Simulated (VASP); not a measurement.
# BaTiO3 (P4mm) in VASP: vibrations by perturbation theory with LDA

Aim: the vibrations by perturbation theory of BaTiO3 with LDA.

Program: VASP 6.6.1. These are calculated values, not measurements. Logs are shortened: lines on timing, memory, paths and dates and some standing lists are left out, and cuts for length are marked.

## 1. The cell of the first run

It takes space group P4mm (No. 99, tetragonal). The conventional cell has a = 3.927 Å, b = 3.927 Å, c = 3.975 Å, α = 90.00°, β = 90.00°, γ = 90.00°. Within 2.5 Å of O (site symmetry 4mm) lie 2 Ti at 1.85 to 2.12 Å. O (site symmetry 2mm) has 2 Ti at 1.97 Å within 2.6 Å. Ti (site symmetry 4mm) has 6 O at 1.85 to 2.12 Å within 2.5 Å. Ba (site symmetry 4mm) has 12 O at 2.75 to 2.83 Å and 8 Ti at 3.39 to 3.44 Å within 3.6 Å.

## 2. Vibrations by perturbation theory, LDA

Contents of INCAR:

```
SYSTEM = BaTiO3
PREC     = Accurate       ! precision mode
ENCUT    = 520            ! plane-wave cutoff, eV
EDIFF    = 1E-8           ! SCF threshold, eV
ISMEAR   = -1             ! smearing method
SIGMA    = 0.03           ! smearing width, eV
LREAL    = .FALSE.        ! projectors in reciprocal space
LASPH    = .TRUE.         ! aspherical terms in the spheres
NELM     = 80             ! most SCF steps
ALGO     = Normal         ! electronic algorithm
ISIF     = 2              ! what is computed and relaxed
LWAVE    = .FALSE.        ! write WAVECAR
LCHARG   = .FALSE.        ! write CHGCAR
GGA      = CA             ! functional
NBANDS   = 28             ! bands
NELECT   = 39.9939      
IBRION   = 8              ! ionic algorithm
NSW      = 1              ! ionic steps
KPAR     = 8
```

Contents of KPOINTS:

```
Automatic mesh
0
G
  20 20 20
  0 0 0
```

Contents of POSCAR:

```
BaTiO3
1.0
    3.9269707424      0.0000000000      0.0000000000
    0.0000000000      3.9269707424      0.0000000000
    0.0000000000      0.0000000000      3.9745617813
O Ti Ba
3 1 1
Direct
    0.5000000000      0.5000000000      0.0221685442
    0.5000000000      0.0000000000      0.5154570279
    0.0000000000      0.5000000000      0.5154570279
    0.5000000000      0.5000000000      0.4888070126
    0.0000000000      0.0000000000      0.0011103875
```

Potentials or basis: VASP PAW LDA potentials, release 64 (O, Ti_sv, Ba_sv).

The run is started by

```sh
$ cat potpaw_LDA.64/O/POTCAR potpaw_LDA.64/Ti_sv/POTCAR potpaw_LDA.64/Ba_sv/POTCAR > POTCAR
$ mpirun -np 8 vasp_std > vasp.out
```

OUTCAR:

```text
SYSTEM = BaTiO3
   PREC = Accurate
   ENCUT = 520
   EDIFF = 1E-8
   ISMEAR = -1
   LREAL = .FALSE.
   LASPH = .TRUE.
   NELM = 80
   ISIF = 2
   GGA = CA
   NELECT = 39.9939
   IBRION = 8
   NSW = 1

 ion  position               nearest neighbor table
   1  0.500  0.500  0.022-   4 1.85   4 2.12   5 2.78   5 2.78   5 2.78   5 2.78
   2  0.500  0.000  0.515-   4 1.97   4 1.97   5 2.75   5 2.75   5 2.83   5 2.83
   3  0.000  0.500  0.515-   4 1.97   4 1.97   5 2.75   5 2.75   5 2.83   5 2.83
   4  0.500  0.500  0.489-   1 1.85   2 1.97   3 1.97   2 1.97   3 1.97   1 2.12   5 3.39   5 3.39
                             5 3.39   5 3.39   5 3.44   5 3.44   5 3.44   5 3.44
   5  0.000  0.000  0.001-   2 2.75   3 2.75   3 2.75   2 2.75   1 2.78   1 2.78   1 2.78   1 2.78
                             2 2.83   3 2.83   3 2.83   2 2.83   4 3.39   4 3.39   4 3.39   4 3.39

  LATTYP: Found a simple tetragonal cell.
 ALAT       =     3.9269707424
 C/A-ratio  =     1.0121190205

  Lattice vectors:

 A1 = (   3.9269707424,   0.0000000000,   0.0000000000)
 A2 = (   0.0000000000,   3.9269707424,   0.0000000000)
 A3 = (   0.0000000000,   0.0000000000,   3.9745617813)

Analysis of symmetry for initial positions (statically):
=====================================================================
 Subroutine PRICEL returns:
 Original cell was already a primitive cell.

 Routine SETGRP: Setting up the symmetry group for a
 simple tetragonal supercell.

 Subroutine GETGRP returns: Found  8 space group operations
 (whereof  8 operations were pure point group operations)
 out of a pool of 16 trial point group operations.

The static configuration has the point symmetry C_4v.

Analysis of symmetry for dynamics (positions and initial velocities):
=====================================================================
 Subroutine PRICEL returns:
 Original cell was already a primitive cell.

 Routine SETGRP: Setting up the symmetry group for a
 simple tetragonal supercell.

 Subroutine GETGRP returns: Found  8 space group operations
 (whereof  8 operations were pure point group operations)
 out of a pool of 16 trial point group operations.

The dynamic configuration has the point symmetry C_4v.

 Subroutine INISYM returns: Found  8 space group operations
 (whereof  8 operations are pure point group operations),
 and found     1 'primitive' translations

----------------------------------------------------------------------------------------

                                     Primitive cell

  volume of cell :      61.2921

  direct lattice vectors                    reciprocal lattice vectors
     3.926970742  0.000000000  0.000000000     0.254649211  0.000000000  0.000000000
     0.000000000  3.926970742  0.000000000     0.000000000  0.254649211  0.000000000
     0.000000000  0.000000000  3.974561781     0.000000000  0.000000000  0.251600064

  length of vectors
     3.926970742  3.926970742  3.974561781     0.254649211  0.254649211  0.251600064
[... 895 lines left out ...]
  -------------------------------------------------------------------------------------
  Total        0.8698490      0.8698490      0.9226697      0.0000000      0.0000000      0.0000000
  in kB       22.7378734     22.7378734     24.1186097      0.0000000      0.0000000      0.0000000
  external PRESSURE =      23.1981188 kB  Pullay stress =       0.0000000 kB

 VOLUME and BASIS-vectors are now :
 -----------------------------------------------------------------------------
  energy-cutoff  :      520.00
  volume of cell :       61.29
      direct lattice vectors                 reciprocal lattice vectors
     3.926970742  0.000000000  0.000000000     0.254649211  0.000000000  0.000000000
     0.000000000  3.926970742  0.000000000     0.000000000  0.254649211  0.000000000
     0.000000000  0.000000000  3.974561781     0.000000000  0.000000000  0.251600064

 POSITION                                       TOTAL-FORCE (eV/Angst)
 -----------------------------------------------------------------------------------
      1.96349      1.96349      0.08811         0.000000      0.000000     -0.074398
      1.96349      0.00000      2.04872        -0.000000     -0.000000     -0.015662
      0.00000      1.96349      2.04872        -0.000000     -0.000000     -0.015662
      1.96349      1.96349      1.94279        -0.000000     -0.000000      0.073438
      0.00000      0.00000      0.00441        -0.000000     -0.000000      0.032285
 -----------------------------------------------------------------------------------
    total drift:                                0.000000      0.000000      0.000251

  FREE ENERGIE OF THE ION-ELECTRON SYSTEM (eV)
  ---------------------------------------------------
  free  energy   TOTEN  =       -44.1806889933 eV

  energy  without entropy=      -44.1800996498  energy(sigma->0) =      -44.18039432

[... ionic steps 2 to 15 ...]

--------------------------------------- Ionic step       16  -------------------------------------------

------------------------ aborting loop because EDIFF is reached ----------------------------------------

[... ionic steps 17 to 17 ...]

--------------------------------------- Ionic step       18  -------------------------------------------

 Free energy of the ion-electron system (eV)
  ---------------------------------------------------
  ---------------------------------------------------
  free energy    TOTEN  =        -0.19774540 eV

  energy without entropy =       -0.19774553

------------------------ aborting loop because EDIFF is reached ----------------------------------------

 INTERNAL STRAIN TENSOR  FOR ION    5  DIRECTION 3   (eV/Angst):
 -----------------------------------------------------------------------------
    -0.38436  0.00000  0.00000
     0.00000 -0.38436  0.00000
     0.00000  0.00000 -1.52476

 INTERNAL STRAIN TENSOR FOR ION    5 for displacements in x,y,z  (eV/Angst):
          X           Y           Z          XY          YZ          ZX
  --------------------------------------------------------------------------------
  x     0.00000     0.00000     0.00000     0.00000     0.00000    -0.35073
  y     0.00000     0.00000     0.00000     0.00000    -0.35779     0.00000
  z    -0.38436    -0.38436    -1.52476     0.00000     0.00000     0.00000

 SECOND DERIVATIVES (NOT SYMMETRIZED)
 ------------------------------------
               1X          1Y          1Z          2X          2Y          2Z          3X          3Y          3Z          4X          4Y          4Z          5X          5Y          5Z
  1X    -5.815361    0.000000    0.000000   -0.542617    0.000000    0.000000    4.456168    0.000000    0.000000    0.578571    0.000000    0.000000    1.323238    0.000000    0.000000
  1Y     0.000000   -5.815361    0.000000    0.000000    4.456168    0.000000    0.000000   -0.542617    0.000000    0.000000    0.578571    0.000000    0.000000    1.323238    0.000000
  1Z     0.000000    0.000000  -12.037290    0.000000    0.000000    4.200470    0.000000   -0.000000    4.200470    0.000000    0.000000    2.541795    0.000000   -0.000000    1.094556
  2X    -0.537441    0.000000    0.000000   -5.696032    0.000000    0.000000    4.813878    0.000000    0.000000    0.293818    0.000000    0.000000    1.125777    0.000000    0.000000
  2Y     0.000000    4.451112    0.000000    0.000000   -8.228304    0.000000    0.000000    4.813488    0.000000    0.000000   -2.307982    0.000000    0.000000    1.271686    0.000000
  2Z     0.000000    0.000000    4.187951    0.000000    0.000000   -5.869999    0.000000    0.000000   -0.631441    0.000000    0.000000    1.229888    0.000000    0.000000    1.083601
  3X     4.451112    0.000000    0.000000    4.813488    0.000000    0.000000   -8.228304    0.000000    0.000000   -2.307982    0.000000    0.000000    1.271686    0.000000    0.000000
  3Y     0.000000   -0.537441    0.000000    0.000000    4.813878    0.000000    0.000000   -5.696032    0.000000    0.000000    0.293818    0.000000    0.000000    1.125777    0.000000
  3Z     0.000000    0.000000    4.187951    0.000000    0.000000   -0.631441    0.000000    0.000000   -5.869999    0.000000    0.000000    1.229888    0.000000    0.000000    1.083601
  4X     0.586787    0.000000    0.000000    0.300919    0.000000    0.000000   -2.318887    0.000000    0.000000   -2.360906    0.000000    0.000000    3.792086    0.000000    0.000000
  4Y     0.000000    0.586787    0.000000    0.000000   -2.318887    0.000000    0.000000    0.300919    0.000000    0.000000   -2.360906    0.000000    0.000000    3.792086    0.000000
  4Z     0.000000    0.000000    2.552375    0.000000    0.000000    1.238702    0.000000   -0.000000    1.238702    0.000000    0.000000   -9.118609    0.000000   -0.000000    4.088830
  5X     1.326379    0.000000    0.000000    1.130185    0.000000    0.000000    1.273616    0.000000    0.000000    3.798610    0.000000    0.000000   -7.528790    0.000000    0.000000
  5Y     0.000000    1.326379    0.000000    0.000000    1.273616    0.000000    0.000000    1.130185    0.000000    0.000000    3.798610    0.000000    0.000000   -7.528790    0.000000
  5Z     0.000000   -0.000000    1.085312    0.000000    0.000000    1.085071    0.000000   -0.000000    1.085071    0.000000   -0.000000    4.101692    0.000000   -0.000000   -7.357147

 Eigenvectors and eigenvalues of the dynamical matrix
 ----------------------------------------------------

   1 f  =   15.561708 THz    97.777097 2PiTHz  519.082718 cm-1    64.358026 meV
             X         Y         Z           dx          dy          dz
      1.963485  1.963485  0.088110    -0.000000    0.000000   -0.845861
      1.963485  0.000000  2.048716    -0.000000   -0.000000    0.375127
      0.000000  1.963485  2.048716    -0.000000    0.000000    0.375127
      1.963485  1.963485  1.942794    -0.000000   -0.000000    0.055483
      0.000000  0.000000  0.004413     0.000000    0.000000   -0.000522
[... 105 lines left out ...]
  15 f/i=    0.008819 THz     0.055412 2PiTHz    0.294171 cm-1     0.036472 meV
             X         Y         Z           dx          dy          dz
      1.963485  1.963485  0.088110     0.169993    0.203770   -0.000000
      1.963485  0.000000  2.048716     0.170325    0.205105   -0.000000
      0.000000  1.963485  2.048716     0.171106    0.204168   -0.000000
      1.963485  1.963485  1.942794     0.286004    0.342832   -0.000000
      0.000000  0.000000  0.004413     0.491302    0.588923   -0.000000

--------------------------------------------------------------------------------------------------------

 ELASTIC MODULI CONTR FROM IONIC RELAXATION (kBar)
 Direction    XX          YY          ZZ          XY          YZ          ZX
 --------------------------------------------------------------------------------
 XX         -53.1982     26.4436   -104.6395      0.0000      0.0000     -0.0000
 YY          26.4436    -53.1982   -104.6395      0.0000     -0.0000     -0.0000
 ZZ        -104.6395   -104.6395  -1517.7462      0.0000      0.0000      0.0000
 XY           0.0000      0.0000      0.0000      0.0000      0.0000      0.0000
 YZ           0.0000     -0.0000      0.0000      0.0000   -434.6830      0.0000
 ZX          -0.0000     -0.0000      0.0000      0.0000      0.0000   -361.1861
 --------------------------------------------------------------------------------
```

Wall time 1.7 h (8 MPI ranks of AMD EPYC 9R45 (Zen 5), shared host); peak memory 6.5 GiB.

What came out:

```
Highest phonon frequency at Γ, LO-TO splitting left out : 519 cm⁻¹
```

Phonon frequencies in cm⁻¹ (negative: imaginary):
```csv
q point,frequencies
"(0.000, 0.000, 0.000)",0 0 0 27 27 188 190 190 277 298 298 298 488 488 519
```

Caveat: the cell carries a net charge on a neutralising background, which shifts energy and pressure; the cell stands under pressure or tension, which shifts response properties; the cell is charged against a uniform background, so pressure and absolute levels hang on convention; spin-orbit coupling is left out, which moves the levels of the heavy elements.
